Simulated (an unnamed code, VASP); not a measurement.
## In2Se3 (In2Se3 monolayer (from P-1)): VASP beside the unnamed code

Wanted: the spread between two codes on one cell, functional and k mesh. The structure shown is the start of the unnamed-code relaxation below; VASP solves that cell, so the two are compared at the walk's first step.

Method: plane waves, with VASP 6.6.1 beside it; PBEsol, in the unnamed code.

## Step 1: Set-up

The cell holds 5 atoms: 2 In and 3 Se. Its edges and angles: a = 3.975 Å, b = 3.976 Å, c = 36.570 Å, α = 90.0°, β = 90.0°, γ = 120.0°. Vacuum lies along c. The height across the vacuum is the one that the program set for its solve, not the one typed.

Coordinates:

```cif
data_structure
_symmetry_space_group_name_H-M 'P 1'
_symmetry_Int_Tables_number 1
_cell_length_a 3.9754
_cell_length_b 3.9757
_cell_length_c 36.5702
_cell_angle_alpha 90.000
_cell_angle_beta 90.000
_cell_angle_gamma 119.971
_cell_volume 500.70
loop_
_atom_site_label
_atom_site_type_symbol
_atom_site_fract_x
_atom_site_fract_y
_atom_site_fract_z
_atom_site_occupancy
In1 In 0.00000 0.00000 0.36429 1
In2 In 0.33371 0.66522 0.46658 1
Se3 Se 0.66685 0.33261 0.41544 1
Se4 Se 0.33341 0.66646 0.32814 1
Se5 Se 0.00030 0.99876 0.50273 1
```

## Step 2: unnamed code: relaxation, PBEsol

The unnamed code runs on its PAW soft_1 files.

The two programs are compared at the cell with which this relaxation starts, whose forces are those of its first step.

Input file input.yaml:

```yaml
crystal:
  lattice:
    - [3.975409, 0.0, 0.0]
    - [-1.986099, 3.444031, 0.0]
    - [0.0, 0.0, 30.385111]
  atoms:
    - { symbol: In, position: [0.0, 0.0, 0.4384396] }
    - { symbol: In, position: [0.3337057, 0.6652174, 0.5615604] }
    - { symbol: Se, position: [0.6668529, 0.3326087, 0.5] }
    - { symbol: Se, position: [0.3334059, 0.6664557, 0.3949303] }
    - { symbol: Se, position: [0.0002998, 0.9987617, 0.6050697] }
  periodic: [true, true, false]
basis:
  ecutwfc: 420
  xc_grid: 2
hamiltonian:
  xc: pbesol
  pseudopotentials: { kind: paw, paw: { folder: soft_1 }, xc_functional: pbe }
kpoints:
  mp_grid: { grid: [10, 10, 1] }
scf:
  occupations: { method: fermi_dirac, width: 0.05 }
  max_iter: 80
relax:
  f_tol: 0.005
  max_steps: 60
  cell: {}
output:
  forces: true
checkpoint:
  write: "../cell.run"
  compress: false
  write_wavefunctions: false
  write_every: 100000
```

Launch:

```
dft run input.yaml --threads 32 --pin off --max-ram 84787MiB --backend cuda --events-out ev --progress --plain --runs-dir out --max-vram 78GiB
```

Log:

```text
Warning: crystal.periodic: the lattice vector that does not repeat stood 0.000° off the slab's normal, 30.385 Å along it as the deck builds it. The run solves the slab on a vector along the normal, 36 [...]
crystal.periodic: the lattice vector that does not repeat stood 0.000° off the slab's normal, 30.385 Å along it as the deck builds it. The run solves the slab on a vector along the normal, 36.570 Å lo [...]
Engine: dft, aarch64-unknown-linux-gnu
[...]
Pseudopotential: In, paw, valence charge 13, recommended cutoff 420 eV (normal), soft_1/In.paw
Pseudopotential: Se, paw, valence charge 16, recommended cutoff 420 eV (normal), soft_1/Se.paw
Functional definition: PBEsol
[...]
Crystal: 5 atoms, lattice volume = 500.699 Å³
Basis set: ecut = 420 eV, 9879 PW (Γ), exchange–correlation on 54×54×500 points (8 copies of the dense FFT grid, shifted against one another)
Bands: 45, of which v1, the nominal top of the filled ones, is band 37 counted from 1 (36 counted from 0)
[...]
Space group: P-1 (ITA 2), of the structure as read, at distance tolerance 7.9e-5 Å
k-points: 52 of 100
[...]
SCF 6 converged in 6 iterations: F = -27325.922907 eV  dr2 = 8.44e-12
[...]
SCF converged after 6 iterations
Free energy (F): -27325.922907 eV
[...]
Fermi energy:    -5.926557 eV
--- Per-component energies (eV) ---
[...]
--- Forces (eV/Å), atoms counted from 1 ---
[...]
--- 2D stress c σ (N/m, compression-positive) ---
[...]
P = ½ c Tr σ = -0.0120 N/m
--- Band table (eV; the first three rows and the last of 52) ---
[...]
the weakly bound empty levels are not read free of the cell's end (no_gap_told)
--- Relaxed structure (5 steps of the walk, 5 accepted, 1 SCFs on fresh bases) ---
[...]
```

Elapsed: 8.4 s, on 1 × NVIDIA GB200 (shared by up to 2 runs) with 32 threads of Arm Neoverse V2, shared host; peak memory 1.1 GiB.

## Step 3: VASP: single point, PBEsol, start cell

The same cell, functional, mesh and smearing now go to VASP, with its own data sets.

Lines of VASP's logs that name or quote its potential files are left out.

Input file INCAR:

```
SYSTEM = In2Se3
PREC = Accurate
ENCUT = 400
EDIFF = 1E-06
NELM = 120
ISMEAR = -1
SIGMA = 0.05
LREAL = .FALSE.
ALGO = Normal
GGA = PS
NBANDS = 28
LORBIT = 11
LWAVE = .FALSE.
LCHARG = .FALSE.
ISIF = 2
LDIPOL = .TRUE.
IDIPOL = 3
DIPOL = 0.5 0.5 0.415
LVHAR = .TRUE.
LASPH = .TRUE.
GGA_COMPAT = .FALSE.
EFERMI = MIDGAP
NELMDL = -8
KPAR = 2
```

Input file POSCAR:

```
In2Se3
1.0
    3.9754090000      0.0000000000      0.0000000000
   -1.9860990000      3.4440310000      0.0000000000
    0.0000000000      0.0000000000     36.5702180000
In Se
2 3
Direct
    0.0000000000      0.0000000000      0.3642864803
    0.3337056420      0.6652172991      0.4665839017
    0.6668528935      0.3326087948      0.4154351773
    0.3334059330      0.6664556736      0.3281358892
    0.0002997090      0.9987616255      0.5027344929
```

Input file KPOINTS:

```
Automatic mesh
0
Gamma
10 10 1
0 0 0
```

Potentials, in the order of the species: In_d and Se (PBE family, release 64).

Launch:

```
mpirun -np 2 vasp_std
```

Log:

```text
[banner, memory and clock lines left out]
running    2 mpi-ranks, on    1 nodes
 distrk:  each k-point on    1 cores,    2 groups
 distr:  one band on    1 cores,    1 groups

 POSCAR found type information on POSCAR InSe
 POSCAR found :  2 types and       5 ions
|                                                                             |
|               ----> ADVICE to this user running VASP <----                  |
|                                                                             |
|     You enforced a specific xc type in the INCAR file but a different       |
|     [... a line on the potential file left out ...]
|     I HOPE YOU KNOW WHAT YOU ARE DOING!                                     |
|                                                                             |

 LDA part: xc-table for (Slater+PW92), standard interpolation
 POSCAR, INCAR and KPOINTS ok, starting setup
 FFT: planning ... GRIDC
 FFT: planning ... GRID_SOFT
 FFT: planning ... GRID
 WAVECAR not read
 entering main loop
       N       E                     dE             d eps       ncg     rms          rms(c)
DAV:   1     0.333365263952E+03    0.33337E+03   -0.15242E+04  3384   0.998E+02
DAV:   2     0.186048189745E+02   -0.31476E+03   -0.31111E+03  3884   0.275E+02
DAV:   3    -0.191337493744E+02   -0.37739E+02   -0.37420E+02  3612   0.120E+02
DAV:   4    -0.205193439888E+02   -0.13856E+01   -0.13838E+01  3672   0.284E+01
DAV:   5    -0.205628277758E+02   -0.43484E-01   -0.43478E-01  4176   0.461E+00
DAV:   6    -0.205641113017E+02   -0.12835E-02   -0.12835E-02  4496   0.678E-01
DAV:   7    -0.205641362491E+02   -0.24947E-04   -0.24948E-04  4508   0.845E-02
DAV:   8    -0.205641368636E+02   -0.61452E-06   -0.61455E-06  4076   0.136E-02    0.701E+00
DAV:   9    -0.199002090955E+02    0.66393E+00   -0.13634E+00  3972   0.226E+01    0.415E+00
DAV:  10    -0.198546602916E+02    0.45549E-01   -0.66635E-01  4476   0.702E+00    0.909E-01
DAV:  11    -0.198461065009E+02    0.85538E-02   -0.83616E-02  4476   0.352E+00    0.627E-01
DAV:  12    -0.198461578827E+02   -0.51382E-04   -0.74930E-03  3404   0.434E-01    0.187E-01
DAV:  13    -0.198459305859E+02    0.22730E-03   -0.96972E-04  4096   0.436E-01    0.659E-02
DAV:  14    -0.198458819620E+02    0.48624E-04   -0.26769E-04  4468   0.121E-01    0.250E-02
[...]
DAV:  20    -0.198460616708E+02   -0.15500E-04   -0.38420E-07  2496   0.498E-03    0.147E-03
DAV:  21    -0.198460850145E+02   -0.23344E-04   -0.55083E-07  2488   0.272E-03    0.626E-04
DAV:  22    -0.198461008887E+02   -0.15874E-04   -0.34851E-07  2528   0.238E-03    0.831E-04
DAV:  23    -0.198461041815E+02   -0.32928E-05   -0.33769E-08  2188   0.123E-03    0.484E-04
DAV:  24    -0.198461078747E+02   -0.36932E-05   -0.10437E-07  2184   0.122E-03    0.302E-04
DAV:  25    -0.198461092951E+02   -0.14204E-05   -0.26747E-08  2056   0.119E-03    0.122E-04
DAV:  26    -0.198461103143E+02   -0.10192E-05   -0.30822E-08  2008   0.620E-04    0.282E-04
DAV:  27    -0.198461103959E+02   -0.81566E-07   -0.39164E-09  1960   0.490E-04
   1 F= -.19846110E+02 E0= -.19845753E+02  d E =-.714859E-03
```

Parts of OUTCAR (step 3):

```text
ion  position               nearest neighbor table
   1  0.000  0.000  0.364-   4 2.65   4 2.65   4 2.65   3 2.96   3 2.96   3 2.96
   2  0.334  0.665  0.467-   5 2.65   5 2.65   5 2.65   3 2.96   3 2.96   3 2.96
   3  0.667  0.333  0.415-   1 2.96   2 2.96   1 2.96   2 2.96   1 2.96   2 2.96
   4  0.333  0.666  0.328-   1 2.65   1 2.65   1 2.65
   5  0.000  0.999  0.503-   2 2.65   2 2.65   2 2.65

  LATTYP: Found a simple monoclinic cell.
 ALAT       =     3.9754090000
 B/A-ratio  =     9.1991083182
 C/A-ratio  =     1.0000652366
 COS(beta)  =    -0.4995635524

 Subroutine GETGRP returns: Found  2 space group operations
 (whereof  1 operations were pure point group operations)

The static configuration has the point symmetry C_1 .
 The point group associated with its full space group is S_2 .

 Found     52 irreducible k-points:

   k-points           NKPTS =     52   k-points in BZ     NKDIM =     52   number of bands    NBANDS=     28

   dimension x,y,z NGX =    28 NGY =   28 NGZ =  240
   dimension x,y,z NGXF=    56 NGYF=   56 NGZF=  480

   ENCUT  =  400.0 eV  29.40 Ry    5.42 a.u.   6.48  6.48 59.64*2*pi/ulx,y,z

   NELECT =      44.0000    total number of electrons

 k-points in reciprocal lattice and weights: Automatic mesh
   0.00000000  0.00000000  0.00000000       0.010
   0.10000000  0.00000000  0.00000000       0.020
   0.20000000  0.00000000  0.00000000       0.020
   0.30000000  0.00000000  0.00000000       0.020
   0.40000000  0.00000000  0.00000000       0.020
   0.50000000 -0.00000000  0.00000000       0.010
   0.00000000  0.10000000  0.00000000       0.020
   0.10000000  0.10000000  0.00000000       0.020
   0.20000000  0.10000000  0.00000000       0.020
[...]
0.40000000  0.50000000  0.00000000       0.020
   0.50000000  0.50000000  0.00000000       0.010

 dipolmoment           0.000000      0.000000      0.000006 electrons x Angstroem

 average (electrostatic) potential at core
       1-103.9366       2-103.9366       3 -60.7918       4 -60.6233       5 -60.6232

 E-fermi :  -3.3637

 k-point     1 :       0.0000    0.0000    0.0000
  band No.  band energies     occupation
    ...
     18      -4.0524      2.00000
     19      -3.8349      1.99984
     20      -3.8302      1.99982
     21      -3.7133      1.99816
     22      -3.7082      1.99796
     23      -2.1554      0.00000
     24      -0.9335      0.00000
     25      -0.4557      0.00000
     26       1.4865      0.00000
     27       1.4905      0.00000
    ...

 k-point     2 :       0.1000    0.0000    0.0000
  band No.  band energies     occupation
    ...
     18      -4.3320      2.00000
     19      -4.1245      2.00000
     20      -4.1002      2.00000
     21      -3.9419      1.99998
     22      -3.6416      1.99231
     23      -1.6242      0.00000
     24      -0.6396      0.00000
     25       0.0944      0.00000
     26       0.9865      0.00000
     27       1.7138      0.00000
    ...

 k-point     3 :       0.2000    0.0000    0.0000
  band No.  band energies     occupation
    ...
     18      -4.7964      2.00000
     19      -4.6955      2.00000
     20      -4.2397      2.00000
     21      -4.0367      2.00000
     22      -3.6423      1.99241
     23      -1.3314      0.00000
     24      -0.8256      0.00000
     25       0.6589      0.00000
     26       1.7149      0.00000
     27       1.9555      0.00000
    ...

  Total       -0.9814546     -0.9837891     -0.5755301     -0.0052689      0.0024934     -0.0019604
  in kB       -3.1405404     -3.1480105     -1.8416291     -0.0168598      0.0079785     -0.0062731
  external PRESSURE =      -2.7100600 kB  Pullay stress =       0.0000000 kB

  energy-cutoff  :      400.00
  volume of cell :      500.70
      direct lattice vectors                 reciprocal lattice vectors
     3.975409000  0.000000000  0.000000000     0.251546445  0.145061453  0.000000000
    -1.986099000  3.444031000  0.000000000     0.000000000  0.290357433  0.000000000
     0.000000000  0.000000000 36.570218000     0.000000000  0.000000000  0.027344655

 POSITION                                       TOTAL-FORCE (eV/Angst)
 -----------------------------------------------------------------------------------
      0.00000      0.00000     13.32204         0.002701     -0.003477      0.121976
      0.00543      2.29103     17.06308        -0.002701      0.003477     -0.121976
      1.99042      1.14552     15.19255        -0.000000      0.000000      0.000000
      0.00178      2.29529     12.00000        -0.001261      0.001602      0.009729
     -1.98245      3.43977     18.38511         0.001261     -0.001602     -0.009729
 -----------------------------------------------------------------------------------
    total drift:                                0.000037     -0.000190      0.000329

  FREE ENERGIE OF THE ION-ELECTRON SYSTEM (eV)
  ---------------------------------------------------
  free  energy   TOTEN  =       -19.8461103959 eV

  energy  without entropy=      -19.8453955374  energy(sigma->0) =      -19.84575297

 vacuum level on the upper side and lower side of the slab         2.560         2.560

 total charge
# of ion       s       p       d       tot
------------------------------------------
    1        0.782   0.605   9.920  11.307
    2        0.782   0.605   9.920  11.307
    3        1.471   2.316   0.020   3.807
    4        1.475   2.329   0.022   3.826
    5        1.475   2.329   0.022   3.826
--------------------------------------------------
tot          5.983   8.185  19.904  34.072

[... 3 further parts left out ...]
```

## Step 4: Differences

Known differences besides the potentials themselves: the unnamed code cuts the interaction across the vacuum, VASP repeats the sheet with a dipole correction (LDIPOL); the data sets hold 74 valence electrons in the unnamed code (on its PAW soft_1 files) and 44 in VASP; the cutoff is 420 eV in the unnamed code and 400 eV in VASP; the unnamed code makes its cores anew for this functional, VASP keeps those of its PBE data sets. Total energies have different zeros and are not compared.

Forces (eV/Å; atoms numbered as in POSCAR):

| atom | unnamed code x, y, z | VASP x, y, z |
| --- | --- | --- |
| In1 | 0.003, -0.003, 0.124 | 0.003, -0.003, 0.122 |
| In2 | -0.003, 0.003, -0.124 | -0.003, 0.003, -0.122 |
| Se3 | 0.000, 0.000, 0.000 | 0.000, 0.000, 0.000 |
| Se4 | -0.001, 0.002, 0.022 | -0.001, 0.002, 0.010 |
| Se5 | 0.001, -0.002, -0.022 | 0.001, -0.002, -0.010 |

The forces differ by 4.4 meV/Å r.m.s., which is 9.9 % of the r.m.s. force of 0.045 eV/Å (both taken over all components). Where the cell holds vacuum, a pressure given here is an average over it and none of the material.

## Step 5: What came out

| Property | Result |
| --- | --- |
| r.m.s. force difference (single point, PBEsol, start cell) | 4.4 meV/Å |

**Reading.** The r.m.s. force difference is 4.4 meV/Å (single point, PBEsol, start cell), within the 12 meV/Å picked in this series as the mark of a large difference. The data sets hold unlike numbers of valence electrons (74 in the unnamed code and 44 in VASP), so part of the differences may come from the potentials. How closely two codes agree says nothing of how well the functional describes the real material.

[Lines on the potential files, build, host, timing and source positions are cut from VASP's logs without a mark.]

[Logs are printed without paths, hosts, clocks, repeated set-up lines and the standing remarks that a program may print on its own settings, such as how far it seeks lower states.]

[Hosts, paths, dates, database ids (printed as entryN), source tags and the programs' standing remarks are cut or masked in the printed files.]

[VASP runs that did not converge can be left out without a line of their own.]
